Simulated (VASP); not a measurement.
## CeO2: pressure against volume scale, fitted and tested on a withheld row

System: CeO2, 1 Ce and 2 O in the cell, space group Fm-3m. From the study “CeO2: structure and properties in VASP”.

Method: PBE, DFT+U (Ce f 5 eV), spin-polarised from a ferromagnetic start (one magnetic atom a cell); plane waves and PAW (Ce, O) (VASP 6.6.1). Settings shared by all rows: PAW datasets (Ce, O), PAW release PBE 64, 6×6×6 k-mesh, ENCUT 520 eV, ISMEAR 0, SIGMA 0.05 eV, starting moments 1 0 0 μB. Semilocal functionals usually underestimate gaps. Only the typed magnetic starts were tried, so the magnetic ground state may differ and with it the other results. No search among competing phases was made, and a listed structure need not be the one stable at ambient conditions. All values are for a static lattice at zero temperature.

The table, with one value held back:

```csv
volume scale,pressure (GPa)
0.94,12.97
0.96,8.17
0.98,3.86
1,-0.07
1.02,-3.57
1.04,?
1.06,-9.29
```

What pressure should the row at volume scale = 1.04 hold? Fit a suitable law to the other rows.

**Law.** The bulk modulus is B = −dP/d ln V, and it changes with volume, so the pressure is fitted as a parabola in u = ln(V/1). In symbols, P = c0 + c1 u + c2 u², with pressure in GPa.

**Fit.** Least squares on 6 rows gives c0 = -0.066635, c1 = -183.903 and c2 = 436.066.

```csv
volume scale,u,computed,fit,computed − fit
0.94,-0.061875,12.97,12.982,-0.012
0.96,-0.040822,8.17,8.167,0.003
0.98,-0.020203,3.86,3.827,0.033
1,0,-0.07,-0.067,-0.003
1.02,0.019803,-3.57,-3.537,-0.033
1.06,0.058269,-9.29,-9.302,0.012
```

At V = 1, where u = 0, the slope gives B = −dP/d ln V = 184 GPa. The fit crosses zero pressure at u = -3.6e-4, V = 0.9996.

**Prediction.** At volume scale = 1.04, u = 0.039221, so the law predicts -6.609 GPa. The computed value is -6.62 GPa, 0.011 below the prediction (0.2 % of it). The row lies between fitted rows, so this is an interpolation. The miss is smaller than the rms residual of the fit, 0.020.

Measured cost of this study's runs, whether or not they are used above (VASP, SCF, PBE+U, spin-polarised, CeO2, 3 atoms, k-mesh 6×6×6, cutoff 520 eV): 6 runs, 42 to 60 s each, on 2 MPI ranks of AMD EPYC 7R43 (Zen 3), shared host.

[Lines on the potential files, build, host, timing and source positions are cut from VASP's logs without a mark.]

[Logs are printed without paths, hosts, clocks, repeated set-up lines and the standing remarks that a program may print on its own settings, such as how far it seeks lower states.]

[Hosts, paths, dates, database ids (printed as entryN), source tags and the programs' standing remarks are cut or masked in the printed files.]

[A measured line is paired with the nearest computed mode of its activity, which favours agreement.]

[In band tables of VASP the shares of atoms and orbitals are scaled to a sum of 1 inside the atoms' spheres.]
